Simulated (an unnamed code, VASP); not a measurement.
# In4Te3 (Pnnm) in two plane-wave programs, part 3 of 3

Wanted: the spread between two codes on one cell, functional and k mesh. Of the first pair: The structure shown is the start of the unnamed-code relaxation below; VASP solves that cell, so the two are compared at the walk's first step.

VASP 6.6.1 and the unnamed code.

So far. Step 3 (VASP: single point, PBEsol, start cell, pair 1): The run ends at a pressure of -1.36 GPa, with forces up to 0.10 eV/Å.

## (6) VASP: single point, PBEsol, relaxed cell, pair 2

Level of this step: PBEsol; plane waves and PAW (In_d, Te) (VASP).

The same cell, functional, mesh and smearing now go to VASP, with its own data sets.

INCAR

```
SYSTEM = In4Te3
PREC = Accurate
ENCUT = 500
EDIFF = 1E-06
NELM = 120
ISMEAR = -1
SIGMA = 0.05
LREAL = .FALSE.
ALGO = Normal
GGA = PS
NBANDS = 164
LORBIT = 11
LWAVE = .FALSE.
LCHARG = .FALSE.
ISIF = 2
LASPH = .TRUE.
GGA_COMPAT = .FALSE.
EFERMI = MIDGAP
KPAR = 4
```

POSCAR

```
In4Te3
1.0
   12.6957718612      0.0000000000      0.0000000000
    0.0000000000     15.3772157576      0.0000000000
    0.0000000000      0.0000000000      4.4657881546
In Te
16 12
Direct
    0.6568921082      0.2873173007      0.0000000000
    0.3431078918      0.7126826993      0.0000000000
    0.4760670515      0.1823462871      0.0000000000
    0.6034358465      0.5721397407      0.0000000000
    0.1568921082      0.2126826993      0.5000000000
    0.8965641535      0.0721397407      0.5000000000
    0.3529059219      0.0324055152      0.0000000000
    0.8431078918      0.7873173007      0.5000000000
    0.1470940781      0.5324055152      0.5000000000
    0.5239329485      0.8176537129      0.0000000000
    0.8529059219      0.4675944848      0.5000000000
    0.6470940781      0.9675944848      0.0000000000
    0.1034358465      0.9278602593      0.5000000000
    0.9760670515      0.3176537129      0.5000000000
    0.0239329485      0.6823462871      0.5000000000
    0.3965641535      0.4278602593      0.0000000000
    0.3522551242      0.9167516354      0.5000000000
    0.8660706268      0.2243262948      0.0000000000
    0.8522551242      0.5832483646      0.0000000000
    0.1362958775      0.0920898425      0.0000000000
    0.1339293732      0.7756737052      0.0000000000
    0.6477448758      0.0832483646      0.5000000000
    0.3660706268      0.2756737052      0.5000000000
    0.6362958775      0.4079101575      0.5000000000
    0.8637041225      0.9079101575      0.0000000000
    0.1477448758      0.4167516354      0.0000000000
    0.3637041225      0.5920898425      0.5000000000
    0.6339293732      0.7243262948      0.5000000000
```

KPOINTS

```
Automatic mesh
0
Gamma
3 3 9
0 0 0
```

Potentials, in the order of the species: In_d and Te (PBE family, release 64).

Started as:

```sh
> mpirun -np 4 vasp_std
```

What it wrote:

```text
[banner, memory and clock lines left out]
running    4 mpi-ranks, on    1 nodes
[...]
[... a notice as in an earlier step ...]

 [... a notice as in an earlier step ...]

 LDA part: xc-table for (Slater+PW92), standard interpolation
 POSCAR, INCAR and KPOINTS ok, starting setup
[...]
entering main loop
       N       E                     dE             d eps       ncg     rms          rms(c)
DAV:   1     0.308248298514E+04    0.30825E+04   -0.11511E+05  6560   0.185E+03
DAV:   2     0.444366562648E+03   -0.26381E+04   -0.25931E+04  6560   0.511E+02
DAV:   3    -0.467832588022E+02   -0.49115E+03   -0.46667E+03  7232   0.226E+02
DAV:   4    -0.958839938416E+02   -0.49101E+02   -0.48008E+02  7800   0.661E+01
[...]
DAV:  12    -0.970265615822E+02   -0.27722E-04   -0.16040E-04  8320   0.631E-02    0.393E-02
DAV:  13    -0.970265608871E+02    0.69518E-06   -0.20454E-05  8872   0.173E-02    0.174E-02
DAV:  14    -0.970265613885E+02   -0.50146E-06   -0.38302E-06  5336   0.842E-03
   1 F= -.97026561E+02 E0= -.97024797E+02  d E =-.352889E-02
```

Hardware: 4 MPI ranks of Intel Xeon 6975P-C (Granite Rapids), shared host.

From OUTCAR (step 6):

```text
  Total        0.1402734      0.0062215      0.1334378      0.0000000      0.0000000      0.0000000
  in kB        0.2577810      0.0114333      0.2452192      0.0000000      0.0000000      0.0000000
  external PRESSURE =       0.1714778 kB  Pullay stress =       0.0000000 kB

 POSITION                                       TOTAL-FORCE (eV/Angst)
 -----------------------------------------------------------------------------------
      8.33975      4.41814      0.00000        -0.007599     -0.005399     -0.000000
      4.35602     10.95908      0.00000         0.007599      0.005399      0.000000
      6.04404      2.80398      0.00000         0.005001     -0.004598      0.000000
      7.66108      8.79792      0.00000        -0.006051     -0.000693      0.000000
      1.99187      3.27047      2.23289        -0.007599      0.005399     -0.000000
     11.38257      1.10931      2.23289         0.006051     -0.000693     -0.000000
      4.48041      0.49831      0.00000         0.008775      0.006873      0.000000
     10.70391     12.10675      2.23289         0.007599     -0.005399      0.000000
      1.86747      8.18691      2.23289        -0.008775      0.006873      0.000000
      6.65173     12.57324      0.00000        -0.005001      0.004598      0.000000
     10.82830      7.19030      2.23289         0.008775     -0.006873      0.000000
      8.21536     14.87891      0.00000        -0.008775     -0.006873      0.000000
      1.31320     14.26791      2.23289        -0.006051      0.000693      0.000000
     12.39192      4.88463      2.23289         0.005001      0.004598      0.000000
[...]
-----------------------------------------------------------------------------------
    total drift:                                0.000000      0.000000     -0.000000

  FREE ENERGIE OF THE ION-ELECTRON SYSTEM (eV)
  ---------------------------------------------------
  free  energy   TOTEN  =       -97.0265613885 eV

  energy  without entropy=      -97.0230324953  energy(sigma->0) =      -97.02479694

[... 1 part as in an earlier step ...]

[... 2 further parts left out ...]
[key lines of the parts left out:]
E-fermi :   5.9810
```

The run ends at a pressure of 0.02 GPa, with forces up to 0.012 eV/Å.

## (7) Differences

What differs besides the data sets and the points named for the pairs above, as far as they apply: the data sets hold 400 valence electrons in the unnamed code (on its default PAW (the set named soft_2) files) and 280 in VASP; the cutoff is 420 eV in the unnamed code and 500 eV in VASP; the unnamed code's pressure holds a Pulay correction, VASP's none. Total energies have different zeros and are not compared.

Compared:

```
              quantity  unnamed  VASP  difference
        pressure (GPa)    0.00   0.02       -0.02
gap on the k mesh (eV)   0.208  0.210      -0.002
```

The largest component of a force difference here is 10 meV/Å. A gap on the mesh is an upper bound, since the band edges may lie between its points.

## (8) What came out

| Quantity | Value |
| --- | --- |
| r.m.s. force difference (single point, PBEsol, start cell, pair 1) | 5.4 meV/Å |
| difference in gap on the k mesh (single point, PBEsol, relaxed cell, pair 2) | -0.0016 eV |

In words: The r.m.s. force difference is 5.4 meV/Å (single point, PBEsol, start cell, pair 1), within the 12 meV/Å picked in this series as the mark of a large difference. The data sets hold unlike numbers of valence electrons (400 in the unnamed code and 280 in VASP), so part of the differences may come from the potentials. Such differences can come from data sets, numerical settings and the points named under the comparisons, not from the functional's error against experiment.

[Lines on the potential files, build, host, timing and source positions are cut from VASP's logs without a mark.]

[Logs are printed without paths, hosts, clocks, repeated set-up lines and the standing remarks that a program may print on its own settings, such as how far it seeks lower states.]

[Hosts, paths, dates, database ids (printed as entryN), source tags and the programs' standing remarks are cut or masked in the printed files.]

[VASP runs that did not converge can be left out without a line of their own.]
